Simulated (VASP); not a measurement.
**Band-edge properties of SnSe2 (P-3m1)**

Wanted: where the band edges of SnSe2 lie, how heavy the carriers are and how strain moves the gap. The start is a cell from a database of measured crystal structures.

Calculated with VASP 6.6.1; PBE; plane waves and PAW (Sn_d, Se), in the first sound run; inputs show where later runs differ.

## 1. Starting point

It takes space group P-3m1 (No. 164, trigonal). Conventional cell: a = 3.811 Å, b = 3.811 Å, c = 6.136 Å, α = 90.00°, β = 90.00°, γ = 120.00°. Nearest to Sn lie 6 Se at 2.68 Å. Nearest to Se lie 3 Sn at 2.68 Å. Farther neighbours and most contacts between anions are not listed.

## 2. Relaxation of the atoms

The cell is kept as given; the atoms are relaxed first, so that no residual force shifts the band edges.

Contents of INCAR:

```
SYSTEM = SnSe2
PREC = Accurate
ENCUT = 400
EDIFF = 1E-06
NELM = 100
ISMEAR = 0
SIGMA = 0.02
LREAL = .FALSE.
ALGO = Normal
GGA = PE
NBANDS = 19
LORBIT = 11
LWAVE = .FALSE.
LCHARG = .FALSE.
KPAR = 4
IBRION = 2
NSW = 40
ISIF = 2
EDIFFG = -0.005
```

Contents of POSCAR:

```
SnSe2
1.0
    3.8110000810      0.0000000000      0.0000000000
   -1.9055000400      3.3004228840      0.0000000000
    0.0000000000      0.0000000000      6.1360000000
Sn Se
1 2
Direct
    0.0000000000      0.0000000000      0.0000000000
    0.3333333330      0.6666666670      0.2490000000
    0.6666666670      0.3333333330      0.7510000000
```

Contents of KPOINTS:

```
Automatic mesh
0
Gamma
8 8 6
0 0 0
```

Potentials, in the order of the species: Sn_d and Se (PBE family, release 64).

Launch:

```console
> mpirun -np 4 vasp_std
```

The program printed:

```text
[banner, memory and clock lines left out]
running    4 mpi-ranks, on    1 nodes
 distrk:  each k-point on    1 cores,    4 groups
 distr:  one band on    1 cores,    1 groups

 POSCAR found type information on POSCAR SnSe
 POSCAR found :  2 types and       3 ions
 LDA part: xc-table for (Slater+PW92), standard interpolation
 POSCAR, INCAR and KPOINTS ok, starting setup
 FFT: planning ... GRIDC
 FFT: planning ... GRID_SOFT
 FFT: planning ... GRID
 WAVECAR not read
 entering main loop
       N       E                     dE             d eps       ncg     rms          rms(c)
DAV:   1     0.184462076034E+03    0.18446E+03   -0.10759E+04  1923   0.130E+03
DAV:   2     0.819537038809E+01   -0.17627E+03   -0.17065E+03  2044   0.339E+02
DAV:   3    -0.113954171517E+02   -0.19591E+02   -0.19155E+02  2331   0.109E+02
DAV:   4    -0.120079317399E+02   -0.61251E+00   -0.61157E+00  2290   0.206E+01
DAV:   5    -0.120213733510E+02   -0.13442E-01   -0.13441E-01  2542   0.311E+00    0.524E+00
DAV:   6    -0.117641959205E+02    0.25718E+00   -0.51214E-01  2868   0.787E+00    0.338E+00
DAV:   7    -0.117431315672E+02    0.21064E-01   -0.17592E-01  2239   0.277E+00    0.100E+00
DAV:   8    -0.117428115875E+02    0.31998E-03   -0.13002E-02  2363   0.120E+00    0.289E-01
DAV:   9    -0.117433103288E+02   -0.49874E-03   -0.15556E-03  2132   0.297E-01    0.880E-02
DAV:  10    -0.117433201173E+02   -0.97885E-05   -0.11313E-04  2573   0.796E-02    0.347E-02
DAV:  11    -0.117433526665E+02   -0.32549E-04   -0.45088E-05  2023   0.388E-02    0.647E-03
DAV:  12    -0.117433535715E+02   -0.90505E-06   -0.22534E-06  2053   0.117E-02
   1 F= -.11743354E+02 E0= -.11743354E+02  d E =-.117434E+02
 curvature:   0.00 expect dE= 0.000E+00 dE for cont linesearch  0.000E+00
 trial: gam= 0.00000 g(F)=  0.628E-01 g(S)=  0.000E+00 ort = 0.000E+00 (trialstep = 0.100E+01)
 search vector abs. value=  0.628E-01
 bond charge predicted
       N       E                     dE             d eps       ncg     rms          rms(c)
DAV:   1    -0.117800687473E+02   -0.36716E-01   -0.25235E+00  1927   0.672E+00    0.430E-01
DAV:   2    -0.117901352398E+02   -0.10066E-01   -0.11829E-01  2183   0.170E+00    0.173E-01
DAV:   3    -0.117899176932E+02    0.21755E-03   -0.12381E-03  2329   0.247E-01    0.119E-01
DAV:   4    -0.117898380624E+02    0.79631E-04   -0.26688E-04  2169   0.956E-02    0.494E-02
DAV:   5    -0.117898289881E+02    0.90742E-05   -0.55625E-05  2092   0.444E-02    0.143E-02
DAV:   6    -0.117898288854E+02    0.10272E-06   -0.38637E-06  2145   0.155E-02
   2 F= -.11789829E+02 E0= -.11789829E+02  d E =-.464753E-01
 trial-energy change:   -0.046475  1 .order   -0.046636   -0.062805   -0.030466
 step:   2.0019(harm=  1.9421)  dis= 0.07792  next Energy=   -11.804929 (dE=-0.616E-01)
 bond charge predicted
       N       E                     dE             d eps       ncg     rms          rms(c)
DAV:   1    -0.117950709952E+02   -0.52420E-02   -0.25313E+00  1927   0.669E+00    0.428E-01
DAV:   2    -0.118051214182E+02   -0.10050E-01   -0.11755E-01  2172   0.169E+00    0.163E-01
DAV:   3    -0.118049073294E+02    0.21409E-03   -0.12408E-03  2319   0.246E-01    0.111E-01
DAV:   4    -0.118048359448E+02    0.71385E-04   -0.25219E-04  2152   0.897E-02    0.474E-02
DAV:   5    -0.118048272464E+02    0.86983E-05   -0.51605E-05  2082   0.417E-02    0.136E-02
DAV:   6    -0.118048270868E+02    0.15959E-06   -0.35170E-06  2115   0.143E-02
   3 F= -.11804827E+02 E0= -.11804827E+02  d E =-.614735E-01
 curvature:  -0.97 expect dE=-0.275E-06 dE for cont linesearch -0.275E-06
 trial: gam= 0.00000 g(F)=  0.284E-06 g(S)=  0.000E+00 ort =-0.134E-03 (trialstep = 0.120E+01)
 search vector abs. value=  0.284E-06
 reached required accuracy - stopping structural energy minimisation
```

It took 17 s on 4 MPI ranks of AMD EPYC 9R45, shared host; peak memory 0.72 GiB; 55 s of CPU time.

The logs omit lines about the potential files and the build; timing stands in the text.

Parts of OUTCAR (step 2):

```text
ion  position               nearest neighbor table
   1  0.000  0.000  0.000-   2 2.68   3 2.68   2 2.68   3 2.68   3 2.68   2 2.68
   2  0.333  0.667  0.249-   1 2.68   1 2.68   1 2.68
   3  0.667  0.333  0.751-   1 2.68   1 2.68   1 2.68

  LATTYP: Found a hexagonal cell.
 ALAT       =     3.8110000810
 C/A-ratio  =     1.6100760613

 Subroutine GETGRP returns: Found 12 space group operations
 (whereof 12 operations were pure point group operations)

The static configuration has the point symmetry D_3d.

 Found     50 irreducible k-points:

   k-points           NKPTS =     50   k-points in BZ     NKDIM =     50   number of bands    NBANDS=     19

   dimension x,y,z NGX =    28 NGY =   28 NGZ =   40
   dimension x,y,z NGXF=    56 NGYF=   56 NGZF=   80

   ENCUT  =  400.0 eV  29.40 Ry    5.42 a.u.   6.21  6.21 10.01*2*pi/ulx,y,z

   NELECT =      26.0000    total number of electrons

 k-points in reciprocal lattice and weights: Automatic mesh
   0.00000000  0.00000000  0.00000000       0.003
   0.12500000 -0.00000000  0.00000000       0.016
   0.25000000 -0.00000000  0.00000000       0.016
   0.37500000 -0.00000000  0.00000000       0.016
   0.50000000 -0.00000000  0.00000000       0.008
   0.12500000  0.12500000  0.00000000       0.016
   0.25000000  0.12500000  0.00000000       0.031
   0.37500000  0.12500000  0.00000000       0.031
   0.25000000  0.25000000  0.00000000       0.016
[...]
0.25000000  0.25000000  0.50000000       0.016
   0.37500000  0.25000000  0.50000000       0.016

 average (electrostatic) potential at core
       1-102.6476       2 -53.3596       3 -53.3596

 E-fermi :   4.3610

 k-point     1 :       0.0000    0.0000    0.0000
  band No.  band energies     occupation
    ...
      9       3.6972      2.00000
     10       3.6972      2.00000
     11       3.9027      2.00000
     12       3.9027      2.00000
     13       4.0840      2.00000
     14       5.1630      0.00000
     15       7.3601      0.00000
     16       8.8923      0.00000
     17       8.8923      0.00000
     18      12.2659      0.00000
    ...

 k-point     2 :       0.1250   -0.0000    0.0000
  band No.  band energies     occupation
    ...
      9       2.2388      2.00000
     10       3.0934      2.00000
     11       3.1249      2.00000
     12       4.1539      2.00000
     13       4.1891      2.00000
     14       6.1950      0.00000
     15       7.9640      0.00000
     16       8.6124      0.00000
     17       9.1260      0.00000
     18      11.8483      0.00000
    ...

 k-point     3 :       0.2500   -0.0000    0.0000
  band No.  band energies     occupation
    ...
      9       0.7286      2.00000
     10       1.8672      2.00000
     11       2.4320      2.00000
     12       3.9293      2.00000
     13       4.1460      2.00000
     14       6.1454      0.00000
     15       8.0652      0.00000
     16       9.4130      0.00000
     17       9.6901      0.00000
     18      10.6179      0.00000
    ...

  Total        1.4613218      1.4613218      0.9633995      0.0000000     -0.0000000     -0.0000000
  in kB       30.3362965     30.3362965     19.9996828      0.0000000     -0.0000000     -0.0000000
  external PRESSURE =      26.8907586 kB  Pullay stress =       0.0000000 kB

  energy-cutoff  :      400.00
  volume of cell :       77.18
      direct lattice vectors                 reciprocal lattice vectors
     3.811000081  0.000000000  0.000000000     0.262398315  0.151495738  0.000000000
    -1.905500040  3.300422884  0.000000000     0.000000000  0.302991476  0.000000000
     0.000000000  0.000000000  6.136000000     0.000000000  0.000000000  0.162972621

 POSITION                                       TOTAL-FORCE (eV/Angst)
 -----------------------------------------------------------------------------------
      0.00000      0.00000      0.00000         0.000000      0.000000      0.000000
     -0.00000      2.20028      1.60578        -0.000000      0.000000     -0.001715
      1.90550      1.10014      4.53022         0.000000     -0.000000      0.001715
 -----------------------------------------------------------------------------------
    total drift:                                0.000000     -0.000000     -0.000000

  FREE ENERGIE OF THE ION-ELECTRON SYSTEM (eV)
  ---------------------------------------------------
  free  energy   TOTEN  =       -11.8048270868 eV

  energy  without entropy=      -11.8048270868  energy(sigma->0) =      -11.80482709

 reached required accuracy - stopping structural energy minimisation

 total charge
# of ion       s       p       d       tot
------------------------------------------
    1        1.064   1.012  10.094  12.170
    2        1.487   2.302   0.028   3.817
    3        1.487   2.302   0.028   3.817
--------------------------------------------------
tot          4.038   5.616  10.149  19.803

[... 3 further parts left out ...]
```

The gap is read on the k-mesh alone, so it is an upper bound where the band edges lie off the mesh. The run keeps the 12 symmetry operations of its start, so it cannot find a distortion of lower symmetry.

Relaxation path:

```
step  energy less that of the first step (eV)  largest force (eV/Å)
   1                                   0.0000                0.8068
   2                                  -0.0465                0.3914
   3                                  -0.0615                0.0017
```

The atoms that moved most (Å):

| atom | dx | dy | dz | length |
| --- | --- | --- | --- | --- |
| Se2 | 0.000 | 0.000 | 0.078 | 0.078 |
| Se3 | 0.000 | 0.000 | -0.078 | 0.078 |

Final coordinates:

```
Sn Se
1.0
     3.81100    0.00000    0.00000
    -1.90550    3.30042    0.00000
     0.00000    0.00000    6.13600
Sn Se
1 2
Direct
  0.00000 0.00000 0.00000
  0.33333 0.66667 0.26170
  0.66667 0.33333 0.73830
```

This step gave:

| Quantity | Value |
| --- | --- |
| SCF cycles | 24 |
| electrons | 26 |
| bands | 19 |
| irreducible k-points | 50 |
| symmetry operations | 12 |
| free energy (TOTEN) | -11.80 eV |
| Fermi energy | 4.361 eV |
| pressure | 2.689 GPa |
| metallic | no |
| valence top at k | 0.125, 0, 0.1667 |
| conduction bottom at k | 0.5, 0, 0.3333 |
| least direct gap at k | 0, 0, 0 |
| gap on the k-mesh | 0.5619 eV |
| least direct gap on the k-mesh | 1.079 eV |

The relaxation ends 20 meV an atom lower, with a largest force of 0.0017 eV/Å.

## 3. Bands on a dense mesh

A dense even mesh and a path are solved together, since either alone can miss a band edge.

INCAR: that of step 2 with these lines changed.

```diff
@@ -10,3 +10,3 @@
 GGA = PE
-NBANDS = 19
+NBANDS = 26
 LORBIT = 11
@@ -15,5 +15,2 @@
 KPAR = 4
-IBRION = 2
-NSW = 40
 ISIF = 2
-EDIFFG = -0.005
```

Contents of POSCAR:

```
SnSe2
1.0
    3.8110000810      0.0000000000      0.0000000000
   -1.9055000400      3.3004228840      0.0000000000
    0.0000000000      0.0000000000      6.1360000000
Sn Se
1 2
Direct
    0.0000000000      0.0000000000      0.0000000000
    0.3333333330      0.6666666670      0.2616983547
    0.6666666670      0.3333333330      0.7383016453
```

Contents of KPOINTS:

```
Automatic mesh
0
Gamma
12 12 8
0 0 0
```

Contents of KPOINTS_OPT:

```
Line mode
24
Line-mode
Reciprocal
  0.00000000   0.00000000   0.00000000 GAMMA
  0.50000000   0.00000000   0.00000000 M

  0.50000000   0.00000000   0.00000000 M
  0.33333333   0.33333333   0.00000000 K

  0.33333333   0.33333333   0.00000000 K
  0.00000000   0.00000000   0.00000000 GAMMA

  0.00000000   0.00000000   0.00000000 GAMMA
  0.00000000   0.00000000   0.50000000 A

  0.00000000   0.00000000   0.50000000 A
  0.50000000   0.00000000   0.50000000 L

  0.50000000   0.00000000   0.50000000 L
  0.33333333   0.33333333   0.50000000 H

  0.33333333   0.33333333   0.50000000 H
  0.00000000   0.00000000   0.50000000 A

  0.50000000   0.00000000   0.50000000 L
  0.50000000   0.00000000   0.00000000 M

  0.33333333   0.33333333   0.00000000 K
  0.33333333   0.33333333   0.50000000 H
```

Launch:

```console
> mpirun -np 4 vasp_std
```

The program printed:

```text
[... set-up lines as in an earlier step ...]
 entering main loop
       N       E                     dE             d eps       ncg     rms          rms(c)
DAV:   1     0.187419364874E+03    0.18742E+03   -0.99072E+03  7262   0.956E+02
DAV:   2     0.106931967618E+02   -0.17673E+03   -0.16604E+03  7298   0.299E+02
DAV:   3    -0.113630654589E+02   -0.22056E+02   -0.21731E+02  8370   0.891E+01
DAV:   4    -0.120435446368E+02   -0.68048E+00   -0.67972E+00  8158   0.169E+01
DAV:   5    -0.120590711401E+02   -0.15527E-01   -0.15525E-01  9316   0.257E+00    0.495E+00
DAV:   6    -0.118226104398E+02    0.23646E+00   -0.42164E-01 10162   0.551E+00    0.312E+00
DAV:   7    -0.118063060135E+02    0.16304E-01   -0.12029E-01  8420   0.178E+00    0.104E+00
DAV:   8    -0.118065427636E+02   -0.23675E-03   -0.96671E-03  8412   0.725E-01    0.257E-01
DAV:   9    -0.118069575081E+02   -0.41474E-03   -0.12395E-03  7488   0.211E-01    0.749E-02
DAV:  10    -0.118069710830E+02   -0.13575E-04   -0.11830E-04  8392   0.582E-02    0.294E-02
DAV:  11    -0.118069953620E+02   -0.24279E-04   -0.31566E-05  7382   0.287E-02    0.712E-03
DAV:  12    -0.118069958942E+02   -0.53217E-06   -0.10640E-06  6916   0.552E-03
   1 F= -.11806996E+02 E0= -.11806996E+02  d E =-.151460E-29
 Start KPOINTS_OPT (optional k-point list driver)
k-point batch [1-131\216]
       N       E                     dE             ncg
DAV:   1     0.244550862171E+04   -0.57515E+05     7232
DAV:   2    -0.208059360387E+05   -0.23251E+05     7352
DAV:   3    -0.237458720312E+05   -0.29399E+04     8220
DAV:   4    -0.238387776745E+05   -0.92906E+02     8236
DAV:   5    -0.238409000942E+05   -0.21224E+01     9304
DAV:   6    -0.238409591455E+05   -0.59051E-01     8586
DAV:   7    -0.238409620963E+05   -0.29508E-02    10190
DAV:   8    -0.238409621146E+05   -0.18317E-04     6812
DAV:   9    -0.238409621156E+05   -0.10172E-05     5992
DAV:  10    -0.238409621159E+05   -0.26493E-06     4912
k-point batch [132-216\216]
       N       E                     dE             ncg
DAV:   1     0.226398662041E+05   -0.60126E+05     4766
DAV:   2     0.770738506858E+04   -0.14932E+05     4784
DAV:   3     0.582866467337E+04   -0.18787E+04     5538
DAV:   4     0.577077412321E+04   -0.57891E+02     5276
DAV:   5     0.576942928572E+04   -0.13448E+01     6186
DAV:   6     0.576938962827E+04   -0.39657E-01     5560
DAV:   7     0.576938777735E+04   -0.18509E-02     6674
DAV:   8     0.576938776508E+04   -0.12275E-04     4488
DAV:   9     0.576938776435E+04   -0.72897E-06     4010
```

Elapsed: 58 s, on 4 MPI ranks; peak memory 1.4 GiB; 3 min of CPU time.

From OUTCAR (step 3):

```text
The static configuration has the point symmetry D_3d.

 Found    131 irreducible k-points:

   k-points           NKPTS =    131   k-points in BZ     NKDIM =    131   number of bands    NBANDS=     26

   NELECT =      26.0000    total number of electrons

 E-fermi :   4.4143

 k-point     1 :       0.0000    0.0000    0.0000
  band No.  band energies     occupation
    ...
      9       3.6961      2.00000
     10       3.6961      2.00000
     11       3.9016      2.00000
     12       3.9016      2.00000
     13       4.0830      2.00000
     14       5.1623      0.00000
     15       7.3594      0.00000
     16       8.8920      0.00000
     17       8.8920      0.00000
     18      12.2656      0.00000
    ...

 k-point     2 :       0.0833    0.0000    0.0000
  band No.  band energies     occupation
    ...
      9       2.8353      2.00000
     10       3.3600      2.00000
     11       3.4818      2.00000
     12       4.0883      2.00000
     13       4.1943      2.00000
     14       5.8028      0.00000
     15       7.7595      0.00000
     16       8.6278      0.00000
     17       9.0069      0.00000
     18      12.3205      0.00000
    ...

  Total        1.4518295      1.4518295      0.9654690      0.0000000      0.0000000      0.0000000
  in kB       30.1392398     30.1392398     20.0426446      0.0000000      0.0000000      0.0000000
  external PRESSURE =      26.7737080 kB  Pullay stress =       0.0000000 kB

 POSITION                                       TOTAL-FORCE (eV/Angst)
 -----------------------------------------------------------------------------------
      0.00000      0.00000      0.00000        -0.000000      0.000000      0.000000
     -0.00000      2.20028      1.60578        -0.000000      0.000000      0.003191
      1.90550      1.10014      4.53022         0.000000      0.000000     -0.003191
 -----------------------------------------------------------------------------------
    total drift:                                0.000000     -0.000000      0.000000

  FREE ENERGIE OF THE ION-ELECTRON SYSTEM (eV)
  ---------------------------------------------------
  free  energy   TOTEN  =       -11.8069958942 eV

  energy  without entropy=      -11.8069958942  energy(sigma->0) =      -11.80699589

 total charge
# of ion       s       p       d       tot
------------------------------------------
    1        1.064   1.012  10.094  12.170
    2        1.487   2.302   0.028   3.817
    3        1.487   2.302   0.028   3.817
--------------------------------------------------
tot          4.039   5.615  10.149  19.803

[... 5 parts as in an earlier step ...]

[... 7 further parts left out ...]
```

This step gave:

| Property | Result |
| --- | --- |
| SCF cycles | 12 |
| bands | 26 |
| irreducible k-points | 131 |
| free energy (TOTEN) | -11.81 eV |
| Fermi energy | 4.414 eV |
| pressure | 2.677 GPa |
| least gap on mesh and path | 0.4922 eV |
| least direct gap on mesh and path | 1.079 eV |
| valence top at k | 0.08333, 0.08333, 0 |
| conduction bottom at k | 0, 0.4167, 0.375 |

Electronic bands along the path, in eV, zero at the valence-band top; v1 is the highest filled band, c1 the lowest empty one:

| point | v4 | v3 | v2 | v1 | c1 | c2 | c3 | c4 |
| --- | --- | --- | --- | --- | --- | --- | --- | --- |
| Γ | -0.56 | -0.36 | -0.36 | -0.18 | 0.90 | 3.10 | 4.63 | 4.63 |
| 0.52 of the way | -2.49 | -1.88 | -0.38 | -0.13 | 1.82 | 3.82 | 5.16 | 5.50 |
| M | -3.13 | -2.50 | -1.54 | -0.30 | 1.16 | 3.62 | 5.07 | 5.14 |
| 0.48 of the way | -3.10 | -3.01 | -1.53 | -1.30 | 1.25 | 4.97 | 5.21 | 6.04 |
| K | -3.56 | -3.28 | -1.81 | -1.81 | 0.92 | 6.18 | 6.18 | 6.99 |
| 0.48 of the way | -3.40 | -1.46 | -1.36 | -0.32 | 1.89 | 4.92 | 5.03 | 5.52 |
| Γ | -0.56 | -0.36 | -0.36 | -0.18 | 0.90 | 3.10 | 4.63 | 4.63 |
| 0.48 of the way | -0.65 | -0.65 | -0.24 | -0.24 | 1.84 | 3.08 | 4.48 | 4.48 |
| A | -0.70 | -0.70 | -0.14 | -0.14 | 2.53 | 2.97 | 4.31 | 4.31 |
| 0.48 of the way | -1.92 | -1.57 | -1.49 | -0.47 | 1.56 | 4.48 | 5.45 | 5.62 |
| L | -2.26 | -2.06 | -0.98 | -0.81 | 0.62 | 3.95 | 4.59 | 5.71 |
| 0.52 of the way | -3.51 | -2.87 | -0.66 | -0.51 | 1.55 | 4.17 | 4.89 | 5.50 |
| H | -4.19 | -3.75 | -0.44 | -0.44 | 2.21 | 4.24 | 4.24 | 5.78 |
| 0.48 of the way | -2.75 | -2.10 | -1.01 | -0.89 | 2.01 | 4.45 | 5.54 | 5.66 |
| A | -0.70 | -0.70 | -0.14 | -0.14 | 2.53 | 2.97 | 4.31 | 4.31 |
| jump to L | -2.26 | -2.06 | -0.98 | -0.81 | 0.62 | 3.95 | 4.59 | 5.71 |
| 0.48 of the way | -2.67 | -2.38 | -0.97 | -0.57 | 0.62 | 3.92 | 5.28 | 5.55 |
| M | -3.13 | -2.50 | -1.54 | -0.30 | 1.16 | 3.62 | 5.07 | 5.14 |
| jump to K | -3.56 | -3.28 | -1.81 | -1.81 | 0.92 | 6.18 | 6.18 | 6.99 |
| 0.52 of the way | -3.96 | -3.54 | -1.07 | -1.07 | 1.56 | 5.09 | 5.09 | 6.40 |
| H | -4.19 | -3.75 | -0.44 | -0.44 | 2.21 | 4.24 | 4.24 | 5.78 |

Of the projections kept (Sn, Se), the largest for each band there; the rest of the weight can lie on other orbitals:

```
point       v4       v3       v2       v1       c1       c2       c3       c4
    Γ  Se 0.80  Se 0.93  Se 0.93  Se 0.86  Se 0.58  Sn 0.55  Sn 0.72  Sn 0.72
    M  Se 0.77  Se 0.70  Se 0.85  Se 0.93  Se 0.61  Sn 0.57  Sn 0.60  Se 0.65
    K  Se 0.67  Se 0.64  Se 0.92  Se 0.92  Se 0.58  Se 0.62  Se 0.62  Sn 0.50
    Γ  Se 0.80  Se 0.93  Se 0.93  Se 0.86  Se 0.58  Sn 0.55  Sn 0.72  Sn 0.72
    A  Se 0.82  Se 0.82  Se 0.92  Se 0.92  Se 0.62  Sn 0.64  Sn 0.75  Sn 0.75
    L  Se 0.67  Se 0.72  Se 0.89  Se 0.93  Se 0.59  Se 0.65  Sn 0.59  Sn 0.52
```

At this level the gap is 0.49 eV. At 2.7 GPa the cell is away from the equilibrium volume of this level: left free, it would expand.

[end of part 1 of 10]

[Lines on the potential files, build, host, timing and source positions are cut from VASP's logs without a mark.]

[Logs are printed without paths, hosts, clocks, repeated set-up lines and the standing remarks that a program may print on its own settings, such as how far it seeks lower states.]

[Hosts, paths, dates, database ids (printed as entryN), source tags and the programs' standing remarks are cut or masked in the printed files.]

[In band tables of VASP the shares of atoms and orbitals are scaled to a sum of 1 inside the atoms' spheres.]

[Gaps and slopes under strain along one axis are those of the sampled path and mesh points; where strain splits equal valleys, another of them can be the edge.]
